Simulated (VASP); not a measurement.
## GaIr: electric field gradients with PBE

GaIr:

```
Ga Ir
1.0
     2.94320    0.00000    0.00000
     0.00000    2.94320    0.00000
     0.00000    0.00000    2.94320
Ga Ir
1 1
Cartesian
  0.0000 0.0000 0.0000
  1.4716 1.4716 1.4716
```

The cell isn't the ideal one: volume scaled by 0.9405, crystal datasets.

```yaml
Program: VASP 6.6.1
Task: electric field gradients
Functional: PBE
Potentials_or_basis: VASP PAW PBE potentials, release 64 (Ga_d, Ir)
Cutoff: 520 eV
k_mesh: 12 × 12 × 12
Occupations: fermi-dirac, width 0.05 eV
Spin: no spin polarisation
Dipole_correction: no
Further_INCAR_settings: ALGO = Normal; EDIFF = 1e-08; NBANDS = 18
```

```json
{
  "Pressure": "33.6 GPa",
  "Band gap on the k mesh": "none (metal or under the smearing width)"
}
```

Levels at points of the mesh, in eV from the Fermi level:
| k point | band 7 | band 8 | band 9 | band 10 | band 11 | band 12 | band 13 | band 14 | band 15 | band 16 |
| --- | --- | --- | --- | --- | --- | --- | --- | --- | --- | --- |
| (0.00, 0.00, 0.00) | -5.84 | -5.84 | -1.70 | -1.70 | -1.70 | 3.79 | 3.79 | 3.79 | 10.27 | 12.94 |
| (0.50, 0.00, 0.00) | -8.87 | -5.51 | -4.16 | -4.16 | -1.66 | 0.23 | 8.58 | 11.52 | 11.60 | 11.60 |
| (0.50, 0.50, 0.00) | -5.48 | -3.93 | -3.93 | -3.01 | -3.01 | -0.26 | 3.14 | 3.96 | 8.59 | 12.66 |
| (0.50, 0.50, 0.50) | -7.52 | -7.52 | -1.67 | -0.14 | -0.14 | 3.45 | 3.45 | 3.45 | 6.91 | 7.66 |

Electric field gradients, principal values (V/Å²):
```tsv
atom	Vxx	Vyy	Vzz
1 Ga	0.000	0.000	0.000
2 Ir	0.000	0.000	0.000
```

Run time: 23 s on 1 thread of Intel(R) Xeon(R) Platinum 8559C (Emerald Rapids) (shared host), peak memory 0.17 GiB.

Caveat: so large a pressure means that the cell lies far from this level's equilibrium, or that cutoff or potentials fall short. Spin-orbit coupling is left out, which matters for the levels of Ir.
